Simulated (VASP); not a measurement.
SmTe2, 6 atoms in the cell. It takes space group P4/nmm (No. 129, tetragonal). Conventional cell: a = 4.478 Å, b = 4.478 Å, c = 9.068 Å, α = 90.00°, β = 90.00°, γ = 90.00°. Sm (site symmetry 4mm) is surrounded by 9 Te at 3.24 to 3.33 Å. Te (site symmetry 4mm) is surrounded by 5 Sm at 3.24 to 3.29 Å. Te (site symmetry -4m2) is surrounded by 4 Te at 3.17 Å and 4 Sm at 3.33 Å. The cell comes from a database or a generator and needn't be the stable form of this composition.

- Program: VASP 6.6.1
- Task: single point
- Functional: PBE
- Potentials or basis: VASP PAW PBE potentials, release 64 (Sm, Te)
- Cutoff: 520 eV
- k mesh: 6 × 6 × 3
- Occupations: fermi-dirac, width 0.05 eV
- Spin: collinear spin, ferromagnetic start
- Starting moments: [5.0, 5.0, 0.0, 0.0, 0.0, 0.0] μB
- Further INCAR settings: ALGO = Normal; EDIFF = 1e-07; NBANDS = 41

Potentials or basis: VASP PAW PBE potentials, release 64 (Sm, Te).

The run is started by

```bash
$ cat potpaw_PBE.64/Sm/POTCAR potpaw_PBE.64/Te/POTCAR > POTCAR
$ mpirun -np 1 vasp_std > vasp.out
```

Hardware: 1 thread of Intel(R) Xeon(R) Platinum 8375C CPU @ 2.90GHz (Ice Lake), with other jobs on the host.

Problem. Estimate the wall time of this run.

Solution. Wall time 16 min on 1 thread of Intel(R) Xeon(R) Platinum 8375C CPU @ 2.90GHz (Ice Lake), with other jobs on the host, peak memory 0.5 GiB. Counts: scf iterations 35, k points 20.
